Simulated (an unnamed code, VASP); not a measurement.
# Cross-check of SiNi2O4 between VASP and the unnamed code, part 2 of 3

Wanted: the spread between two codes on one cell, functional and k mesh. Of the first pair: The cell is taken from a series of runs on this material, whose earlier steps may have relaxed, scaled, displaced or heated it; both programs get it as it stands.

VASP 6.6.1 and the unnamed code.

So far: The starting structure; the unnamed code: relaxation of cell and atoms, PBE with D3(BJ).

### Step 3. VASP: relaxation of cell and atoms, PBE with D3(BJ)

Level of this step: PBE with D3(BJ), spin-polarised from a ferromagnetic start; plane waves and PAW (Si, Ni, O) (VASP).

The same cell, functional, mesh and smearing now go to VASP, with its own data sets.

Lines of VASP's logs that name or quote its potential files are left out.

INCAR

```
SYSTEM = SiNi2O4
PREC = Accurate
ENCUT = 600
EDIFF = 1E-07
NELM = 200
ISMEAR = 0
SIGMA = 0.02
LREAL = .FALSE.
ALGO = Normal
GGA = PE
IVDW = 12
NBANDS = 74
ISPIN = 2
MAGMOM = 0.01 0.01 1.57 1.57 1.57 1.57 0.16 0.16 0.16 0.16 0.16 0.16 0.16 0.16
LASPH = .TRUE.
LMAXMIX = 4
LORBIT = 11
LWAVE = .FALSE.
LCHARG = .FALSE.
ISIF = 3
IBRION = 2
NSW = 80
EDIFFG = -0.005
GGA_COMPAT = .FALSE.
NELMIN = 4
KPAR = 4
```

POSCAR

```
SiNi2O4
1.0
    0.0000000000      4.0430000000      4.0430000000
    4.0430000000      0.0000000000      4.0430000000
    4.0430000000      4.0430000000      0.0000000000
Si Ni O
2 4 8
Direct
    0.0000000000      0.0000000000      0.0000000000
    0.2500000000      0.2500000000      0.2500000000
    0.6250000000      0.6250000000      0.6250000000
    0.1250000000      0.6250000000      0.6250000000
    0.6250000000      0.6250000000      0.1250000000
    0.6250000000      0.1250000000      0.6250000000
    0.3675000000      0.3675000000      0.3675000000
    0.3525000000      0.8825000000      0.8825000000
    0.3675000000      0.3675000000      0.8975000000
    0.8825000000      0.3525000000      0.8825000000
    0.8975000000      0.3675000000      0.3675000000
    0.8825000000      0.8825000000      0.8825000000
    0.3675000000      0.8975000000      0.3675000000
    0.8825000000      0.8825000000      0.3525000000
```

KPOINTS

```
Automatic mesh
0
Gamma
4 4 4
0 0 0
```

The projector-augmented-wave data sets are Si, Ni and O (PBE family, release 64).

On the command line:

```
$ mpirun -np 4 vasp_std
```

Numbers of over 12 decimals in the logs are rounded to 6 here.

The log of the run:

```text
[banner, memory and clock lines left out]
running    4 mpi-ranks, on    1 nodes
 distrk:  each k-point on    1 cores,    4 groups
 distr:  one band on    1 cores,    1 groups

 POSCAR found type information on POSCAR SiNiO
 POSCAR found :  3 types and      14 ions
 LDA part: xc-table for (Slater+PW92), standard interpolation
 POSCAR, INCAR and KPOINTS ok, starting setup
 FFT: planning ... GRIDC
 FFT: planning ... GRID_SOFT
 FFT: planning ... GRID
 WAVECAR not read
 entering main loop
       N       E                     dE             d eps       ncg     rms          rms(c)
DAV:   1     0.117256508563E+04    0.11726E+04   -0.45822E+04  2368   0.171E+03
DAV:   2     0.850332736255E+02   -0.10875E+04   -0.96892E+03  2368   0.459E+02
DAV:   3    -0.994200177383E+02   -0.18445E+03   -0.17195E+03  2534   0.190E+02
DAV:   4    -0.109699960964E+03   -0.10280E+02   -0.10032E+02  2912   0.473E+01
DAV:   5    -0.109891038256E+03   -0.19108E+00   -0.19062E+00  2718   0.654E+00    0.372E+01
DAV:   6    -0.968591465893E+02    0.13032E+02   -0.93748E+01  3344   0.832E+01    0.427E+01
DAV:   7    -0.931712647090E+02    0.36879E+01   -0.20021E+01  3094   0.784E+01    0.168E+01
DAV:   8    -0.936563404441E+02   -0.48508E+00   -0.40794E+00  2912   0.904E+00    0.993E+00
DAV:   9    -0.935546411201E+02    0.10170E+00   -0.24198E-01  3612   0.794E+00    0.315E+00
DAV:  10    -0.935753894056E+02   -0.20748E-01   -0.16463E-01  2968   0.348E+00    0.994E-01
DAV:  11    -0.935670850121E+02    0.83044E-02   -0.21442E-02  3578   0.230E+00    0.369E-01
DAV:  12    -0.935684376597E+02   -0.13526E-02   -0.10012E-02  2644   0.483E-01    0.211E-01
DAV:  13    -0.935682829076E+02    0.15475E-03   -0.52026E-04  3516   0.208E-01    0.924E-02
DAV:  14    -0.935683004622E+02   -0.17555E-04   -0.27669E-04  2996   0.857E-02    0.279E-02
DAV:  15    -0.935683063874E+02   -0.59252E-05   -0.19161E-05  2712   0.292E-02    0.133E-02
DAV:  16    -0.935683071700E+02   -0.78261E-06   -0.40492E-06  3118   0.220E-02    0.398E-03
DAV:  17    -0.935683072265E+02   -0.56485E-07   -0.95944E-07  3058   0.598E-03
   1 F= -.96798133E+02 E0= -.96798133E+02  d E =-.967981E+02  mag=     8.0000
[...]
2 F= -.96803954E+02 E0= -.96803954E+02  d E =-.582041E-02  mag=     8.0000
[...]
3 F= -.96866615E+02 E0= -.96866615E+02  d E =-.684814E-01  mag=     8.0000
[...]
4 F= -.96869108E+02 E0= -.96869108E+02  d E =-.249296E-02  mag=     8.0000
[...]
5 F= -.96870624E+02 E0= -.96870624E+02  d E =-.400946E-02  mag=     8.0000
 curvature:  -0.29 expect dE=-0.354E-05 dE for cont linesearch -0.848E-08
 ZBRENT: interpolating
 opt :   0.5459  next Energy=   -96.870624 (dE=-0.401E-02)
 bond charge predicted
       N       E                     dE             d eps       ncg     rms          rms(c)
DAV:   1    -0.936368630890E+02   -0.36568E-03   -0.27671E-04  2860   0.111E-01    0.281E-02
DAV:   2    -0.936368510563E+02    0.12033E-04   -0.39033E-05  3010   0.622E-02    0.181E-02
DAV:   3    -0.936368498589E+02    0.11974E-05   -0.29596E-06  3264   0.226E-02    0.106E-02
DAV:   4    -0.936368496514E+02    0.20755E-06   -0.69185E-07  2986   0.593E-03    0.357E-03
DAV:   5    -0.936368494754E+02    0.17598E-06   -0.57209E-08  1306   0.488E-03    0.185E-03
DAV:   6    -0.936368493821E+02    0.93253E-07   -0.15610E-07  1450   0.358E-03
   6 F= -.96870622E+02 E0= -.96870622E+02  d E =-.400724E-02  mag=     8.0000
 curvature:  -0.29 expect dE=-0.602E-05 dE for cont linesearch -0.149E-05
 trial: gam=-0.02438 g(F)=  0.866E-05 g(S)=  0.119E-04 ort = 0.278E-03 (trialstep = 0.829E+00)
 search vector abs. value=  0.160E-04
 reached required accuracy - stopping structural energy minimisation
```

Hardware: 4 MPI ranks of AMD EPYC 7R43 (Zen 3), shared host.

OUTCAR, selected parts (step 3):

```text
ion  position               nearest neighbor table
   1  0.000  0.000  0.000-   8 1.65  10 1.65  12 1.65  14 1.65
   2  0.250  0.250  0.250-  11 1.65  13 1.65   7 1.65   9 1.65
   3  0.625  0.625  0.625-   8 2.08   9 2.08  10 2.08  11 2.08  13 2.08  14 2.08   4 2.86   5 2.86
                             6 2.86   5 2.86   6 2.86   4 2.86
   4  0.125  0.625  0.625-   7 2.08   9 2.08  10 2.08  12 2.08  13 2.08  14 2.08   3 2.86   5 2.86
                             6 2.86   3 2.86   5 2.86   6 2.86
   5  0.625  0.625  0.125-   7 2.08   8 2.08  10 2.08  11 2.08  12 2.08  13 2.08   3 2.86   3 2.86
                             4 2.86   6 2.86   6 2.86   4 2.86
   6  0.625  0.125  0.625-   7 2.08   8 2.08   9 2.08  11 2.08  12 2.08  14 2.08   3 2.86   5 2.86
                             3 2.86   4 2.86   5 2.86   4 2.86
   7  0.367  0.367  0.367-   2 1.65   4 2.08   5 2.08   6 2.08
   8  0.352  0.883  0.883-   1 1.65   3 2.08   5 2.08   6 2.08
   9  0.367  0.367  0.898-   2 1.65   3 2.08   4 2.08   6 2.08
  10  0.883  0.352  0.883-   1 1.65   3 2.08   4 2.08   5 2.08
  11  0.898  0.367  0.367-   2 1.65   3 2.08   5 2.08   6 2.08
  12  0.883  0.883  0.883-   1 1.65   4 2.08   5 2.08   6 2.08
  13  0.367  0.898  0.367-   2 1.65   3 2.08   4 2.08   5 2.08
  14  0.883  0.883  0.352-   1 1.65   3 2.08   4 2.08   6 2.08

  LATTYP: Found a face centered cubic cell.
 ALAT       =     8.0860000000

 Subroutine GETGRP returns: Found 48 space group operations
 (whereof 24 operations were pure point group operations)

The static configuration has the point symmetry T_d .
 The point group associated with its full space group is O_h .

 Found      8 irreducible k-points:

   k-points           NKPTS =      8   k-points in BZ     NKDIM =      8   number of bands    NBANDS=     74

   dimension x,y,z NGX =    48 NGY =   48 NGZ =   48
   dimension x,y,z NGXF=    96 NGYF=   96 NGZF=   96

   ENCUT  =  600.0 eV  44.10 Ry    6.64 a.u.  11.42 11.42 11.42*2*pi/ulx,y,z

   NELECT =      96.0000    total number of electrons

 k-points in reciprocal lattice and weights: Automatic mesh
   0.00000000  0.00000000  0.00000000       0.016
   0.25000000  0.00000000  0.00000000       0.125
   0.50000000  0.00000000  0.00000000       0.062
   0.25000000  0.25000000  0.00000000       0.094
   0.50000000  0.25000000  0.00000000       0.375
  -0.25000000  0.25000000  0.00000000       0.188
   0.50000000  0.50000000  0.00000000       0.047
  -0.25000000  0.50000000  0.25000000       0.094

 Edisp (eV)   -3.23413

 average (electrostatic) potential at core
       1 -82.8877       2 -82.8877       3 -84.7013       4 -84.7013       5 -84.7013
       6 -84.7013       7 -68.7003       8 -68.7003       9 -68.7003      10 -68.7003
      11 -68.7003      12 -68.7003      13 -68.7003      14 -68.7003

 E-fermi :   6.8681

 spin component 1
 k-point     1 :       0.0000    0.0000    0.0000
  band No.  band energies     occupation
    ...
     48       6.2458      1.00000
     49       6.2458      1.00000
     50       6.6786      1.00000
     51       6.6786      1.00000
     52       6.6786      1.00000
     53       9.5307      0.00000
     54      11.7030      0.00000
     55      12.1415      0.00000
     56      12.1415      0.00000
     57      12.1415      0.00000
    ...

 k-point     2 :       0.2500    0.0000    0.0000
  band No.  band energies     occupation
    ...
     48       6.1521      1.00000
     49       6.1522      1.00000
     50       6.4156      1.00000
     51       6.4157      1.00000
     52       6.5378      1.00000
     53      10.4715      0.00000
     54      12.1865      0.00000
     55      12.7769      0.00000
     56      12.7769      0.00000
     57      12.8404      0.00000
    ...

 k-point     3 :       0.5000    0.0000    0.0000
  band No.  band energies     occupation
    ...
     48       6.0751      1.00000
     49       6.0751      1.00000
     50       6.2736      1.00000
     51       6.2736      1.00000
     52       6.3819      1.00000
     53      11.8688      0.00000
     54      12.1053      0.00000
     55      13.6805      0.00000
     56      13.6805      0.00000
     57      13.7837      0.00000
    ...

 k-point     4 :       0.2500    0.2500    0.0000
  band No.  band energies     occupation
    ...
     48       5.9794      1.00000
     49       6.2142      1.00000
     50       6.4199      1.00000
     51       6.4199      1.00000
     52       6.5347      1.00000
     53      10.8163      0.00000
     54      12.3431      0.00000
     55      13.0315      0.00000
     56      13.0824      0.00000
     57      13.0824      0.00000
    ...

 k-point     5 :       0.5000    0.2500    0.0000
  band No.  band energies     occupation
    ...
     48       5.8534      1.00000
     49       6.0205      1.00000
     50       6.1377      1.00000
     51       6.2827      1.00000
     52       6.3696      1.00000
     53      12.1453      0.00000
     54      12.8126      0.00000
     55      13.4867      0.00000
     56      13.9872      0.00000
     57      14.0103      0.00000
    ...

 k-point     6 :      -0.2500    0.2500    0.0000
  band No.  band energies     occupation
    ...
     48       6.0288      1.00000
     49       6.1366      1.00000
     50       6.1560      1.00000
     51       6.2367      1.00000
     52       6.2834      1.00000
     53      11.6119      0.00000
     54      12.7400      0.00000
     55      13.5489      0.00000
     56      13.5625      0.00000
     57      13.5636      0.00000
    ...

 Edisp (eV)   -3.23377

  Total      -0.03391    -0.03391    -0.03391     0.00000    -0.00000     0.00000
  in kB      -0.41239    -0.41239    -0.41239     0.00000    -0.00000     0.00000
  external pressure =       -0.41 kB  Pullay stress =        0.00 kB

  energy-cutoff  :      600.00
  volume of cell :      131.74
      direct lattice vectors                 reciprocal lattice vectors
     0.000000000  4.038616089  4.038616089    -0.123804786  0.123804786  0.123804786
     4.038616089  0.000000000  4.038616089     0.123804786 -0.123804786  0.123804786
     4.038616089  4.038616089  0.000000000     0.123804786  0.123804786 -0.123804786

 POSITION                                       TOTAL-FORCE (eV/Angst)
 -----------------------------------------------------------------------------------
      0.00000      0.00000      0.00000        -0.000000     -0.000000     -0.000000
      2.01931      2.01931      2.01931        -0.000000     -0.000000      0.000000
      5.04827      5.04827      5.04827        -0.000000     -0.000000      0.000000
      5.04827      3.02896      3.02896        -0.000000     -0.000000     -0.000000
      3.02896      3.02896      5.04827        -0.000000     -0.000000     -0.000000
      3.02896      5.04827      3.02896        -0.000000     -0.000000      0.000000
      2.98118      2.98118      2.98118        -0.002735     -0.002735     -0.002735
      7.11536      5.00049      5.00049         0.002735     -0.002735     -0.002735
      5.09605      5.09605      2.98118         0.002735      0.002735     -0.002735
      5.00049      7.11536      5.00049        -0.002735      0.002735     -0.002735
      2.98118      5.09605      5.09605        -0.002735      0.002735      0.002735
      7.11536      7.11536      7.11536         0.002735      0.002735      0.002735
      5.09605      2.98118      5.09605         0.002735     -0.002735      0.002735
      5.00049      5.00049      7.11536        -0.002735     -0.002735      0.002735
 -----------------------------------------------------------------------------------
    total drift:                               -0.000000     -0.000000      0.000000

  FREE ENERGIE OF THE ION-ELECTRON SYSTEM (eV)
  ---------------------------------------------------
  free  energy   TOTEN  =       -96.8706219423 eV

  energy  without entropy=      -96.8706219423  energy(sigma->0) =      -96.87062194

 reached required accuracy - stopping structural energy minimisation

 total charge
# of ion       s       p       d       tot
------------------------------------------
    1        0.654   0.945   0.000   1.599
    2        0.654   0.945   0.000   1.599
    3        0.327   0.422   8.217   8.965
    4        0.327   0.422   8.217   8.965
    5        0.327   0.422   8.217   8.965
    6        0.327   0.422   8.217   8.965
    7        1.547   3.553   0.000   5.100
    8        1.547   3.553   0.000   5.100
    9        1.547   3.553   0.000   5.100
   10        1.547   3.553   0.000   5.100
   11        1.547   3.553   0.000   5.100
   12        1.547   3.553   0.000   5.100
   13        1.547   3.553   0.000   5.100
   14        1.547   3.553   0.000   5.100
--------------------------------------------------
tot         14.990  32.005  32.868  79.863

 magnetization (x)
# of ion       s       p       d       tot
------------------------------------------
    1        0.007   0.018   0.000   0.025
    2        0.007   0.018   0.000   0.025
    3       -0.000  -0.001   1.576   1.574
    4       -0.000  -0.001   1.576   1.574
    5       -0.000  -0.001   1.576   1.574
    6       -0.000  -0.001   1.576   1.574
    7        0.017   0.153   0.000   0.170
    8        0.017   0.153   0.000   0.170
    9        0.017   0.153   0.000   0.170
   10        0.017   0.153   0.000   0.170
   11        0.017   0.153   0.000   0.170
   12        0.017   0.153   0.000   0.170
   13        0.017   0.153   0.000   0.170
   14        0.017   0.153   0.000   0.170
--------------------------------------------------
tot          0.150   1.251   6.303   7.705

[... 6 further parts left out ...]
```

The magnetic state follows from one typed start and may not be the lowest. The run keeps the 48 symmetry operations of its start, so it cannot find a distortion of lower symmetry.

### Step 4. Comparison

Known differences besides the potentials themselves: VASP starts from the moments at which the unnamed code ended; the data sets hold 128 valence electrons in the unnamed code (on its default PAW (the set named soft_2) files) and 96 in VASP; the cutoff is 420 eV in the unnamed code and 600 eV in VASP; site moments are counted in spheres of each program's own size. Total energies have different zeros and are not compared.

The two programs side by side:

```tsv
quantity	unnamed code	VASP	difference
volume (Å³)	131.91	131.74	+0.13 %
edge a after relaxation, in the typed setting (Å)	5.714	5.712	+0.04 %
total moment (μB)	8.00	8.00	0.00
moment on Ni4 (μB)	1.57	1.57	0.00
moment on Ni3 (μB)	1.57	1.57	0.00
moment on Ni6 (μB)	1.57	1.57	0.00
moment on Ni5 (μB)	1.57	1.57	0.00
moment on O7 (μB)	0.16	0.17	-0.01
moment on O8 (μB)	0.16	0.17	-0.01
moment on O10 (μB)	0.16	0.17	-0.01
moment on O9 (μB)	0.16	0.17	-0.01
```

### Step 5. The unnamed code: relaxation of cell and atoms, BLYP with D3(BJ)

The relaxed volume is the usual yardstick between codes: in a stiff, nearly cubic crystal its relative difference is about their pressure difference at one cell divided by the bulk modulus.

The cell is taken from a series of runs on this material, whose earlier steps may have relaxed, scaled, displaced or heated it; both programs get it as it stands.

input.yaml

```yaml
crystal:
  lattice:
    - [0.0, 4.043, 4.043]
    - [4.043, 0.0, 4.043]
    - [4.043, 4.043, 0.0]
  atoms:
    - { symbol: Si, position: [0.0, 0.0, 0.0] }
    - { symbol: Si, position: [0.25, 0.25, 0.25] }
    - { symbol: Ni, position: [0.625, 0.625, 0.625], spin: 2.0 }
    - { symbol: Ni, position: [0.125, 0.625, 0.625], spin: 2.0 }
    - { symbol: Ni, position: [0.625, 0.625, 0.125], spin: 2.0 }
    - { symbol: Ni, position: [0.625, 0.125, 0.625], spin: 2.0 }
    - { symbol: O, position: [0.3675, 0.3675, 0.3675] }
    - { symbol: O, position: [0.3525, 0.8825, 0.8825] }
    - { symbol: O, position: [0.3675, 0.3675, 0.8975] }
    - { symbol: O, position: [0.8825, 0.3525, 0.8825] }
    - { symbol: O, position: [0.8975, 0.3675, 0.3675] }
    - { symbol: O, position: [0.8825, 0.8825, 0.8825] }
    - { symbol: O, position: [0.3675, 0.8975, 0.3675] }
    - { symbol: O, position: [0.8825, 0.8825, 0.3525] }
kpoints:
  mp_grid: { grid: [4, 4, 4] }
hamiltonian:
  xc: blyp
  dispersion: d3bj
scf:
  occupations: { method: gaussian, width: 0.02 }
output:
  forces: true
  stress: true
  eigenvalues: true
  populations: true
magnetization:
  spin_polarized: true
relax:
  adjacent_minimum: "off"
  f_tol: 0.005
  max_steps: 60
  cell: { stress_tol: 0.03 }
```

On the command line:

```
$ dft run input.yaml --threads 4 --pin off --max-ram 16384MiB --backend cpu --events-out ev --progress --plain --runs-dir out
```

The log of the run:

```text
[...]
Crystal: 14 atoms, lattice volume = 132.173 Å³
Basis set: ecut = 420 eV, 2637 PW (Γ), exchange–correlation on 80×80×80 points (8 copies of the dense FFT grid, shifted against one another)
Bands: 82, of which v1, the nominal top of the filled ones, is band 64 counted from 1 (63 counted from 0)
Symmetry: 48 space group operations
[...]
3     Ni     16.8666     1.5353
     4     Ni     16.8666     1.5353
     5     Ni     16.8666     1.5353
     6      O      6.8789     0.2262
     7      O      6.8789     0.2262
     8      O      6.8789     0.2262
     9      O      6.8789     0.2262
    10      O      6.8789     0.2262
    11      O      6.8789     0.2262
    12      O      6.8789     0.2262
    13      O      6.8789     0.2262
  spilling = 0.006330 (of n_electrons = 128.000000)
[key lines of the parts left out:]
SCF converged after 5 iterations
Magnetization: 8.0000 μB (68.0000 up, 60.0000 down)
Free energy (F): -29235.892971 eV
Fermi energy:    11.720054 eV
P = ⅓ Tr σ = 0.0052 GPa (0.052 kbar)
```

Run time: 33 s. Hardware: 4 threads of Arm Neoverse V1, shared host; peak memory 0.67 GiB.

[end of part 2 of 3]

[Lines on the potential files, build, host, timing and source positions are cut from VASP's logs without a mark.]

[Logs are printed without paths, hosts, clocks, repeated set-up lines and the standing remarks that a program may print on its own settings, such as how far it seeks lower states.]

[Hosts, paths, dates, database ids (printed as entryN), source tags and the programs' standing remarks are cut or masked in the printed files.]

[VASP runs that did not converge can be left out without a line of their own.]
